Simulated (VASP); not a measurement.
# CuI (Cmcm) in VASP: optics panel with PBE

Aim: the optics panel of CuI with PBE.

Program: VASP 6.6.1. These are calculated values, not measurements. Logs are shortened: lines on timing, memory, paths and dates and some standing lists are left out, and cuts for length are marked.

### 1 The crystal as given

Symmetry: Cmcm, No. 63, orthorhombic system. Conventional cell: a = 7.466 Å, b = 7.422 Å, c = 4.307 Å, α = 90.00°, β = 90.00°, γ = 90.00°. I (site symmetry m2m) has 3 Cu at 2.58 to 2.59 Å as nearest neighbours. Cu (site symmetry m2m) has 2 Cu at 2.46 Å and 3 I at 2.58 to 2.59 Å as nearest neighbours.

Measurements of this composition are mostly on another form, of space group No. 216.

### 2 Optics panel, PBE

File POSCAR:

```
CuI
1.0
    3.7331675900     -3.7110863700      0.0000000000
    3.7331675900      3.7110863700      0.0000000000
    0.0000000000      0.0000000000      4.3069976700
I Cu
2 2
Direct
    0.2299573200      0.7700426800      0.2500000000
    0.7700426800      0.2299573200      0.7500000000
    0.5795611700      0.4204388300      0.2500000000
    0.4204388300      0.5795611700      0.7500000000
```

File INCAR.step1:

```
SYSTEM = CuI
EDIFF = 1E-8
ENCUT = 340
ISMEAR = 0
KPAR = 4
LASPH = .TRUE.
LCHARG = .FALSE.
LEPSILON = .TRUE.
LWAVE = .FALSE.
PREC = Accurate
SIGMA = 0.02
```

File INCAR.step2:

```
SYSTEM = CuI
EDIFF = 1E-8
ENCUT = 340
ISMEAR = 0
KPAR = 4
LASPH = .TRUE.
LCHARG = .FALSE.
LWAVE = .TRUE.
NBANDS = 66
PREC = Accurate
SIGMA = 0.02
```

File INCAR.step3:

```
SYSTEM = CuI
ALGO = None
CSHIFT = 0.1
EDIFF = 1E-7
ENCUT = 340
ISMEAR = 0
ISTART = 1
KPAR = 4
LASPH = .TRUE.
LCHARG = .FALSE.
LOPTICS = .TRUE.
LWAVE = .FALSE.
NBANDS = 66
NEDOS = 2000
NELM = 1
PREC = Accurate
SIGMA = 0.02
```

File INCAR.step4:

```
SYSTEM = CuI
ALGO = None
CSHIFT = 0.1
EDIFF = 1E-7
ENCUT = 340
ISMEAR = 0
ISTART = 1
KPAR = 4
LASPH = .TRUE.
LCHARG = .FALSE.
LNABLA = .TRUE.
LOPTICS = .TRUE.
LWAVE = .FALSE.
NBANDS = 66
NEDOS = 2000
NELM = 1
PREC = Accurate
SIGMA = 0.02
```

File INCAR.step5:

```
SYSTEM = CuI
ALGO = None
CSHIFT = 0.1
EDIFF = 1E-7
ENCUT = 340
IPEAD = 3
ISMEAR = 0
ISTART = 1
KPAR = 4
LASPH = .TRUE.
LCHARG = .FALSE.
LOPTICS = .TRUE.
LPEAD = .TRUE.
LWAVE = .FALSE.
NBANDS = 66
NEDOS = 2000
NELM = 1
PREC = Accurate
SIGMA = 0.02
```

File INCAR.step6:

```
SYSTEM = CuI
ALGO = None
CSHIFT = 0.1
EDIFF = 1E-7
ENCUT = 340
IPEAD = 2
ISMEAR = 0
ISTART = 1
KPAR = 4
LASPH = .TRUE.
LCHARG = .FALSE.
LOPTICS = .TRUE.
LPEAD = .TRUE.
LWAVE = .FALSE.
NBANDS = 66
NEDOS = 2000
NELM = 1
PREC = Accurate
SIGMA = 0.02
```

File INCAR.step7:

```
SYSTEM = CuI
ALGO = None
CSHIFT = 0.1
EDIFF = 1E-7
ENCUT = 340
IPEAD = 4
ISMEAR = 0
ISTART = 1
KPAR = 4
LASPH = .TRUE.
LCHARG = .FALSE.
LOPTICS = .TRUE.
LPEAD = .TRUE.
LWAVE = .FALSE.
NBANDS = 66
NEDOS = 2000
NELM = 1
PREC = Accurate
SIGMA = 0.02
```

File INCAR.step8:

```
SYSTEM = CuI
ALGO = None
CSHIFT = 0.2
EDIFF = 1E-7
ENCUT = 340
ISMEAR = 0
ISTART = 1
KPAR = 4
LASPH = .TRUE.
LCHARG = .FALSE.
LOPTICS = .TRUE.
LWAVE = .FALSE.
NBANDS = 66
NEDOS = 2000
NELM = 1
PREC = Accurate
SIGMA = 0.02
```

File INCAR.step9:

```
SYSTEM = CuI
ALGO = None
CSHIFT = 0.3
EDIFF = 1E-7
ENCUT = 340
ISMEAR = 0
ISTART = 1
KPAR = 4
LASPH = .TRUE.
LCHARG = .FALSE.
LOPTICS = .TRUE.
LWAVE = .FALSE.
NBANDS = 66
NEDOS = 2000
NELM = 1
PREC = Accurate
SIGMA = 0.02
```

File INCAR.step10:

```
SYSTEM = CuI
ALGO = None
CSHIFT = 0.5
EDIFF = 1E-7
ENCUT = 340
ISMEAR = 0
ISTART = 1
KPAR = 4
LASPH = .TRUE.
LCHARG = .FALSE.
LOPTICS = .TRUE.
LWAVE = .FALSE.
NBANDS = 66
NEDOS = 2000
NELM = 1
PREC = Accurate
SIGMA = 0.02
```

File INCAR.step11:

```
SYSTEM = CuI
ALGO = None
CSHIFT = 0.1
EDIFF = 1E-7
ENCUT = 340
ISMEAR = -5
ISTART = 1
KPAR = 4
LASPH = .TRUE.
LCHARG = .FALSE.
LOPTICS = .TRUE.
LWAVE = .FALSE.
NBANDS = 66
NEDOS = 2000
NELM = 1
PREC = Accurate
SIGMA = 0.02
```

File INCAR.step12:

```
SYSTEM = CuI
ALGO = None
CSHIFT = 0.1
EDIFF = 1E-7
ENCUT = 340
ISMEAR = 0
ISTART = 1
KPAR = 4
LASPH = .TRUE.
LCHARG = .FALSE.
LOPTICS = .TRUE.
LWAVE = .FALSE.
NBANDS = 66
NEDOS = 2000
NELM = 1
PREC = Accurate
SIGMA = 0.2
```

File INCAR.step13:

```
SYSTEM = CuI
ALGO = None
CSHIFT = 0.1
EDIFF = 1E-7
ENCUT = 340
ISMEAR = 0
ISTART = 1
KPAR = 4
LASPH = .TRUE.
LCHARG = .FALSE.
LOPTICS = .TRUE.
LWAVE = .FALSE.
NBANDS = 66
NEDOS = 2000
NELM = 1
OMEGAMAX = 12
PREC = Accurate
SIGMA = 0.02
```

File INCAR.step14:

```
SYSTEM = CuI
ALGO = None
CSHIFT = 0.1
EDIFF = 1E-7
ENCUT = 340
ISMEAR = 0
ISTART = 1
KPAR = 4
LASPH = .TRUE.
LCHARG = .FALSE.
LOPTICS = .TRUE.
LWAVE = .FALSE.
NBANDS = 66
NEDOS = 2000
NELM = 1
OMEGAMAX = 60
PREC = Accurate
SIGMA = 0.02
```

File KPOINTS:

```
k-points
0
Gamma
  4 4 6
```

Potentials or basis: VASP PAW PBE potentials, release 64 (I, Cu).

Run with:

```
$ cat potpaw_PBE.64/I/POTCAR potpaw_PBE.64/Cu/POTCAR > POTCAR
$ cp INCAR.step1 INCAR
$ mpirun -np 4 vasp_std > vasp.out
$ rm WAVECAR CHG
$ cp INCAR.step2 INCAR
$ mpirun -np 4 vasp_std > vasp.out
$ cp INCAR.step3 INCAR
$ mpirun -np 4 vasp_std > vasp.out
$ cp INCAR.step4 INCAR
$ mpirun -np 4 vasp_std > vasp.out
$ cp INCAR.step5 INCAR
$ mpirun -np 4 vasp_std > vasp.out
$ cp INCAR.step6 INCAR
$ mpirun -np 4 vasp_std > vasp.out
$ cp INCAR.step7 INCAR
$ mpirun -np 4 vasp_std > vasp.out
$ cp INCAR.step8 INCAR
$ mpirun -np 4 vasp_std > vasp.out
$ cp INCAR.step9 INCAR
$ mpirun -np 4 vasp_std > vasp.out
$ cp INCAR.step10 INCAR
$ mpirun -np 4 vasp_std > vasp.out
$ cp INCAR.step11 INCAR
$ mpirun -np 4 vasp_std > vasp.out
$ cp INCAR.step12 INCAR
$ mpirun -np 4 vasp_std > vasp.out
$ cp INCAR.step13 INCAR
$ mpirun -np 4 vasp_std > vasp.out
$ cp INCAR.step14 INCAR
$ mpirun -np 4 vasp_std > vasp.out
```

OUTCAR:

```text
SYSTEM = CuI

   CSHIFT = 0.1
   EDIFF = 1E-7
   ENCUT = 340
   ISMEAR = 0
   ISTART = 1
   LASPH = .TRUE.
   NELM = 1

   OMEGAMAX = 60
   PREC = Accurate

 ion  position               nearest neighbor table
   1  0.230  0.770  0.250-   4 2.58   4 2.58   3 2.59
   2  0.770  0.230  0.750-   3 2.58   3 2.58   4 2.59
   3  0.580  0.420  0.250-   4 2.46   4 2.46   2 2.58   2 2.58   1 2.59
   4  0.420  0.580  0.750-   3 2.46   3 2.46   1 2.58   1 2.58   2 2.59

  LATTYP: Found a base centered orthorhombic cell.
 ALAT       =     7.4221727400
 B/A-ratio  =     1.0059500690
 C/A-ratio  =     0.5802879859

  Lattice vectors:

 A1 = (  -3.7331675900,  -3.7110863700,   0.0000000000)
 A2 = (   3.7331675900,  -3.7110863700,   0.0000000000)
 A3 = (   0.0000000000,   0.0000000000,   4.3069976700)

Analysis of symmetry for initial positions (statically):
=====================================================================
 Subroutine PRICEL returns:
 Original cell was already a primitive cell.

 Routine SETGRP: Setting up the symmetry group for a
 base centered orthorhombic supercell.

 Subroutine GETGRP returns: Found  8 space group operations
 (whereof  4 operations were pure point group operations)
 out of a pool of  8 trial point group operations.

The static configuration has the point symmetry C_2h.
 The point group associated with its full space group is D_2h.

Analysis of symmetry for dynamics (positions and initial velocities):
=====================================================================
 Subroutine PRICEL returns:
 Original cell was already a primitive cell.

 Routine SETGRP: Setting up the symmetry group for a
 base centered orthorhombic supercell.

 Subroutine GETGRP returns: Found  8 space group operations
 (whereof  4 operations were pure point group operations)
 out of a pool of  8 trial point group operations.

The dynamic configuration has the point symmetry C_2h.
 The point group associated with its full space group is D_2h.

 Subroutine INISYM returns: Found  8 space group operations
 (whereof  4 operations are pure point group operations),
 and found     1 'primitive' translations

----------------------------------------------------------------------------------------

                                     Primitive cell

  volume of cell :     119.3392

  direct lattice vectors                    reciprocal lattice vectors
     3.733167590 -3.711086370  0.000000000     0.133934518 -0.134731437  0.000000000
     3.733167590  3.711086370  0.000000000     0.133934518  0.134731437  0.000000000
     0.000000000  0.000000000  4.306997670     0.000000000  0.000000000  0.232180297

  length of vectors
     5.263905613  5.263905613  4.306997670     0.189976354  0.189976354  0.232180297

  position of ions in fractional coordinates (direct lattice)
     0.229957320  0.770042680  0.250000000
     0.770042680  0.229957320  0.750000000
     0.579561170  0.420438830  0.250000000
     0.420438830  0.579561170  0.750000000

  ion indices of the primitive-cell ions
   primitive index   ion index
[... 104 lines left out ...]
   LHFCALC =     F    Hartree Fock is set to
   AEXX    =    0.0000 exact exchange contribution
   IVDW    =     0    specifies the selected vdW correction
   LEPSILON=     F    determine dielectric tensor
   LRPA    =     F    only Hartree local field effects (RPA)

   CSHIFT  =0.1000    complex shift for real part using Kramers Kronig

   OMEGAMAX=  60.0    maximum frequency
 non-spin polarized calculation
 Gauss-broadening in eV      SIGMA  =   0.02
  energy-cutoff  :      340.00
  volume of cell :      119.34
 maximum number of plane-waves:      1720
   NGX = 15   NGY = 15   NGZ = 13

 number of electron      36.0000058 magnetization

 Free energy of the ion-electron system (eV)
  ---------------------------------------------------
  ext. energy  EPLUGINS =         0.00000000
  ---------------------------------------------------
  free energy    TOTEN  =       -10.93431352 eV

  energy without entropy =      -10.93431352  energy(sigma->0) =      -10.93431352

 E-fermi :   3.9585     XC(G=0):  -8.5891

 val. band max:        3.8565288435   @ k =   0.0000   0.0000   0.0000
 cond. band min:       4.8881038085   @ k =   0.0000   0.0000   0.0000
 fundamental gap:      1.0315749650
 Fermi energy:         3.9585146844

 k-point     1 :       0.0000    0.0000    0.0000
  band No.  band energies     occupation
      1      -9.9981      2.00000
      2      -9.2577      2.00000
      3      -1.7045      2.00000
      4      -0.3734      2.00000
      5      -0.1555      2.00000
      6      -0.0827      2.00000
[... 781 lines left out ...]
     29      13.8831      0.00000
     30      13.8831      0.00000

 [... further k-points ...]

 [bands above 30 left out]

------------------------ aborting loop because EDIFF is reached ----------------------------------------

  FORCE on cell =-STRESS in cart. coord.  units (eV):
  Direction    XX          YY          ZZ          XY          YZ          ZX
  --------------------------------------------------------------------------------------
  -------------------------------------------------------------------------------------
  Total        0.6650271      1.2122009      1.2345894      0.0000000      0.0000000      0.0000000
  in kB        8.9282579     16.2742881     16.5748632      0.0000000      0.0000000      0.0000000
  external PRESSURE =      13.9258031 kB  Pullay stress =       0.0000000 kB

 VOLUME and BASIS-vectors are now :
 -----------------------------------------------------------------------------
  energy-cutoff  :      340.00
  volume of cell :      119.34
      direct lattice vectors                 reciprocal lattice vectors
     3.733167590 -3.711086370  0.000000000     0.133934518 -0.134731437  0.000000000
     3.733167590  3.711086370  0.000000000     0.133934518  0.134731437  0.000000000
     0.000000000  0.000000000  4.306997670     0.000000000  0.000000000  0.232180297

 POSITION                                       TOTAL-FORCE (eV/Angst)
 -----------------------------------------------------------------------------------
      3.73317      2.00430      1.07675         0.000000      0.143919     -0.000000
      3.73317     -2.00430      3.23025         0.000000     -0.143919     -0.000000
      3.73317     -0.59052      1.07675         0.000000     -0.117850      0.000000
      3.73317      0.59052      3.23025         0.000000      0.117850     -0.000000
 -----------------------------------------------------------------------------------
    total drift:                                0.000000      0.000000     -0.000000

  FREE ENERGIE OF THE ION-ELECTRON SYSTEM (eV)
  ---------------------------------------------------
  free  energy   TOTEN  =       -10.9343135154 eV

  energy  without entropy=      -10.9343135154  energy(sigma->0) =      -10.93431352

 electrical conductivity sigma (Mega S m-1) (frequency dependency in vasprun.xml)
  --------------------------------------------------------------------------------------
       0.000       0.000       0.000
       0.000       0.000       0.000
       0.000       0.000       0.000

  frequency dependent IMAGINARY DIELECTRIC FUNCTION (independent particle, no local field effects) density-density
     E(ev)      X         Y         Z        XY        YZ        ZX
  --------------------------------------------------------------------------------------------------------------
     0.00000     0.00000     0.00000     0.00000     0.00000     0.00000     0.00000
     0.60030     0.01153     0.03861     0.20514     0.00000     0.00000     0.00000
     1.20060     0.02572     0.10584     1.03821     0.00000     0.00000     0.00000
     1.80090     0.04787     0.68380     2.60716     0.00000     0.00000     0.00000
     2.40120     0.10194     2.10078     2.00421     0.00000    -0.00000     0.00000
     3.00150     0.59093     2.77692     1.72425     0.00000    -0.00000     0.00000
[... 92 lines left out ...]
    58.82941     0.00026     0.00026     0.00027     0.00000     0.00000     0.00000
    59.42971     0.00025     0.00026     0.00026     0.00000     0.00000     0.00000

  frequency dependent      REAL DIELECTRIC FUNCTION (independent particle, no local field effects) density-density
     E(ev)        X           Y           Z          XY          YZ          ZX
  --------------------------------------------------------------------------------------------------------------
     0.00000     4.24690     6.56119     7.38846     0.00000     0.00000     0.00000
     0.60030     4.28088     6.67193     7.82162     0.00000     0.00000     0.00000
     1.20060     4.39023     7.07237     6.30529     0.00000     0.00000     0.00000
     1.80090     4.60391     8.34107     6.86248     0.00000     0.00000     0.00000
     2.40120     5.01586     7.52992     7.42639     0.00000     0.00000     0.00000
     3.00150     5.43858     8.37851     7.43119     0.00000     0.00000     0.00000
[... 92 lines left out ...]
    58.82941     0.92705     0.92593     0.92542     0.00000    -0.00000     0.00000
    59.42971     0.92861     0.92749     0.92699     0.00000    -0.00000     0.00000

  frequency dependent IMAGINARY DIELECTRIC FUNCTION (independent particle, no local field effects) current-current
     E(ev)      X         Y         Z        XY        YZ        ZX
  --------------------------------------------------------------------------------------------------------------
     0.00000    21.63108    37.04269    42.52553     0.00000    -0.00000     0.00000
     0.60030     1.10434     1.92740     2.47352     0.00000    -0.00000     0.00000
     1.20060     0.59032     1.11681     1.91210     0.00000    -0.00000     0.00000
     1.80090     0.44799     1.49851     3.24992     0.00000    -0.00000     0.00000
     2.40120     0.43630     2.63978     2.53894     0.00000    -0.00000     0.00000
     3.00150     0.88568     3.26587     2.15017     0.00000    -0.00000     0.00000
[... 92 lines left out ...]
    58.82941     0.00002     0.00001     0.00001     0.00000     0.00000     0.00000
    59.42971     0.00001     0.00001     0.00001     0.00000     0.00000     0.00000

  frequency dependent      REAL DIELECTRIC FUNCTION (independent particle, no local field effects) current-current
     E(ev)        X           Y           Z          XY          YZ          ZX
  --------------------------------------------------------------------------------------------------------------
     0.00000     4.24249     6.54705     7.34292     0.00000    -0.00000     0.00000
     0.60030     4.27624     6.65645     7.74341     0.00000    -0.00000     0.00000
     1.20060     4.38511     7.05179     6.14243     0.00000    -0.00000     0.00000
     1.80090     4.59769     8.26087     6.57380     0.00000    -0.00000     0.00000
     2.40120     5.00632     7.35276     7.25893     0.00000    -0.00000     0.00000
     3.00150     5.39808     8.19325     7.31603     0.00000    -0.00000     0.00000
[... 92 lines left out ...]
    58.82941     0.92706     0.92594     0.92544     0.00000     0.00000     0.00000
    59.42971     0.92862     0.92750     0.92701     0.00000     0.00000     0.00000
```

Run time: 4.6 min. Hardware: 4 MPI ranks of Intel Xeon Platinum 8259CL at 2.50GHz (Skylake/Cascade Lake), shared host; peak memory 0.27 GiB.

Results:

* Band gap on the k mesh: 1.03 eV, direct

Caveat: the cutoff is under 1.25 times the usual one of these potentials, so pressure, stress and relaxed cells hold a basis-set (Pulay) error; spin-orbit coupling is left out, which moves the levels of the heavy elements; the run has no spin polarisation.
